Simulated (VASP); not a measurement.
# CuSn in VASP: further runs, part 2 of 2

VASP 6.6.1.

## 3. Single point, PBEsol (18.56 Å³/atom)

This run uses another cell than the first one, of 18.56 Å³/atom.

The input, INCAR:

```
ALGO = Normal
EDIFF = 1E-6
ENCUT = 600
GGA = PS
GGA_COMPAT = False
ISIF = 2
ISMEAR = -1
LASPH = True
LCHARG = False
LREAL = False
LWAVE = False
NBANDS = 33
NELM = 120
PREC = Accurate
SIGMA = 0.05
```

The input, KPOINTS:

```
k-points
0
Gamma
  7 7 5
```

The input, POSCAR:

```
CuSn
1.0
    4.1333714366      0.0000000000      0.0000000000
   -2.0666857183      3.5796046674      0.0000000000
    0.0000000000      0.0000000000      5.0172618440
Sn Cu
2 2
Direct
    0.6666666667      0.3333333333      0.7500000000
    0.3333333333      0.6666666667      0.2500000000
    0.0000000000      0.0000000000      0.5000000000
    0.0000000000      0.0000000000      0.0000000000
```

Potentials or basis: VASP PAW PBE potentials, release 64 (Sn_d, Cu).

Launch:

```sh
$ cat potpaw_PBE.64/Sn_d/POTCAR potpaw_PBE.64/Cu/POTCAR > POTCAR
$ mpirun -np 1 vasp_std > vasp.out
```

OUTCAR:

```text
EDIFF = 1E-6
   ENCUT = 600
   GGA = PS
   ISIF = 2
   ISMEAR = -1
   LASPH = True
   LREAL = False
   NELM = 120
   PREC = Accurate

 ion  position               nearest neighbor table
   1  0.667  0.333  0.750-   3 2.70   4 2.70   3 2.70   4 2.70   3 2.70   4 2.70   2 3.46   2 3.46
                             2 3.46   2 3.46   2 3.46   2 3.46
   2  0.333  0.667  0.250-   3 2.70   4 2.70   3 2.70   4 2.70   3 2.70   4 2.70   1 3.46   1 3.46
                             1 3.46   1 3.46   1 3.46   1 3.46
   3  0.000  0.000  0.500-   4 2.51   4 2.51   1 2.70   2 2.70   1 2.70   2 2.70   1 2.70   2 2.70
[... 1067 lines left out ...]
  --------------------------------------------------------------------------------------
  -------------------------------------------------------------------------------------
  Total       -0.6348647     -0.6348647     -0.1459631      0.0000000     -0.0000000      0.0000000
  in kB      -13.7020489    -13.7020489     -3.1502681      0.0000000     -0.0000000      0.0000000
  external PRESSURE =     -10.1847886 kB  Pullay stress =       0.0000000 kB

 VOLUME and BASIS-vectors are now :
 -----------------------------------------------------------------------------
  energy-cutoff  :      600.00
  volume of cell :       74.23
      direct lattice vectors                 reciprocal lattice vectors
     4.133371437  0.000000000  0.000000000     0.241933254  0.139680229  0.000000000
    -2.066685718  3.579604667  0.000000000     0.000000000  0.279360458  0.000000000
     0.000000000  0.000000000  5.017261844     0.000000000  0.000000000  0.199311902

 POSITION                                       TOTAL-FORCE (eV/Angst)
 -----------------------------------------------------------------------------------
      2.06669      1.19320      3.76295         0.000000     -0.000000      0.000000
     -0.00000      2.38640      1.25432        -0.000000      0.000000     -0.000000
      0.00000      0.00000      2.50863         0.000000      0.000000      0.000000
      0.00000      0.00000      0.00000         0.000000      0.000000      0.000000
 -----------------------------------------------------------------------------------
    total drift:                               -0.000000      0.000000      0.000000

  FREE ENERGIE OF THE ION-ELECTRON SYSTEM (eV)
  ---------------------------------------------------
  free  energy   TOTEN  =       -17.3496900877 eV

  energy  without entropy=      -17.3398863852  energy(sigma->0) =      -17.34478824
```

stdout:

```text
POSCAR found type information on POSCAR SnCu
 POSCAR found :  2 types and       4 ions
 scaLAPACK will be used
 -----------------------------------------------------------------------------
|                                                                             |
|                                                                             |
|     You enforced a specific xc type in the INCAR file but a different       |
|     I HOPE YOU KNOW WHAT YOU ARE DOING!                                     |
|                                                                             |
 -----------------------------------------------------------------------------

 LDA part: xc-table for (Slater+PW92), standard interpolation
 POSCAR, INCAR and KPOINTS ok, starting setup
 FFT: planning ... GRIDC
 FFT: planning ... GRID_SOFT
 FFT: planning ... GRID
 WAVECAR not read
 entering main loop
```

Run time: 72 s. Hardware: 1 thread of Intel Xeon 8259CL, shared host; peak memory 0.25 GiB.

What came out:

```yaml
Free_energy: -17.3497 eV
Pressure: -1.0 GPa
Band_gap_on_the_k_mesh: zero (bands 25 and 26 overlap by 3.91 eV)
```

Levels at points of the mesh, in eV from the Fermi level:
```csv
k point,band 23,band 24,band 25,band 26,band 27,band 28
"(0.00, 0.00, 0.00)",-1.26,1.20,1.20,2.37,2.37,3.50
```

Caveat: the PAW data sets were made with another functional, which shifts forces and pressure a little; spin-orbit coupling is left out, which moves the levels of the heavy elements.

## 4. Single point, PBEsol (atoms moved at random)

The input, INCAR:

```
  ALGO = Normal
  EDIFF = 1E-6
  ENCUT = 600
  GGA = PS
  GGA_COMPAT = F
  ISIF = 2
  ISMEAR = -1
  LASPH = T
  LCHARG = F
  LREAL = F
  LWAVE = F
  NBANDS = 33
  NELM = 120
  PREC = Accurate
  SIGMA = 0.05
```

KPOINTS is that of step 3.

The input, POSCAR:

```
CuSn
1.0
    4.1900000000      0.0000000000      0.0000000000
   -2.0950000000      3.6286464419      0.0000000000
    0.0000000000      0.0000000000      5.0860000000
Sn Cu
2 2
Direct
    0.6653390000      0.3413660000      0.7486750000
    0.3332220000      0.6615380000      0.2456740000
   -0.0066200000     -0.0103010000      0.5058350000
    0.0225720000      0.0041410000     -0.0073940000
```

Launch:

```sh
$ cat potpaw_PBE.64/Sn_d/POTCAR potpaw_PBE.64/Cu/POTCAR > POTCAR
$ mpirun -np 1 vasp_std > vasp.out
```

Run time: 6.4 min. Hardware: 1 thread of Intel Xeon 8259CL, shared host; peak memory 0.47 GiB.

The run converged. Its results:

* Free energy: -17.2652 eV
* Pressure: -3.9 GPa
* Largest force: 0.461 eV/Å
* Band gap on the k mesh: zero (bands 25 and 26 overlap by 3.86 eV)

Forces on the atoms (eV/Å):
```
Sn   0.269 -0.165 -0.036
Sn   0.100  0.026  0.075
Cu  -0.047  0.168 -0.367
Cu  -0.322 -0.029  0.328
```

Stress tensor (GPa, compression positive):
```
-4.49  0.34 -0.04
 0.34 -3.71 -0.14
-0.04 -0.14 -3.39
```

Levels at points of the mesh, in eV from the Fermi level:
| k point | band 21 | band 22 | band 23 | band 24 | band 25 | band 26 | band 27 | band 28 | band 29 | band 30 |
| --- | --- | --- | --- | --- | --- | --- | --- | --- | --- | --- |
| (0.00, 0.00, 0.00) | -2.62 | -2.60 | -1.20 | 1.13 | 1.37 | 2.26 | 2.41 | 3.45 | 3.82 | 5.79 |

Caveat: the cell differs from its parent crystal (atoms moved at random); the cell stands under tension; the PAW data sets were made with another functional, which shifts forces and pressure a little; spin-orbit coupling is left out, which moves the levels of the heavy elements.

## 5. Overview

| cell | gap on the mesh (eV) | pressure (GPa) |
| --- | --- | --- |
| a = 4.104, b = 4.104, c = 4.982 Å, angles 90.0, 90.0, 120.0°, 4 atoms, atomic positions A | none | 1.0 |
| a = 4.133, b = 4.133, c = 5.017 Å, angles 90.0, 90.0, 120.0°, 4 atoms, atomic positions A | none | -1.0 |
| a = 4.190, b = 4.190, c = 5.086 Å, angles 90.0, 90.0, 120.0°, 4 atoms, atomic positions B | none | -3.9 |

Alike in all rows: task single point; level PBEsol; potentials or basis VASP PAW PBE potentials, release 64 (Sn_d, Cu); no spin polarisation; k mesh 7 × 7 × 5; cutoff (eV) 600; smearing fermi-dirac 0.05 eV.

Caveats: the PAW data sets were made with another functional, which shifts forces and pressure a little; spin-orbit coupling is left out, which moves the levels of the heavy elements; the cell stands under tension (at least some runs).

Total energies depend on the potentials used, so only differences within one code and one set of settings carry meaning.
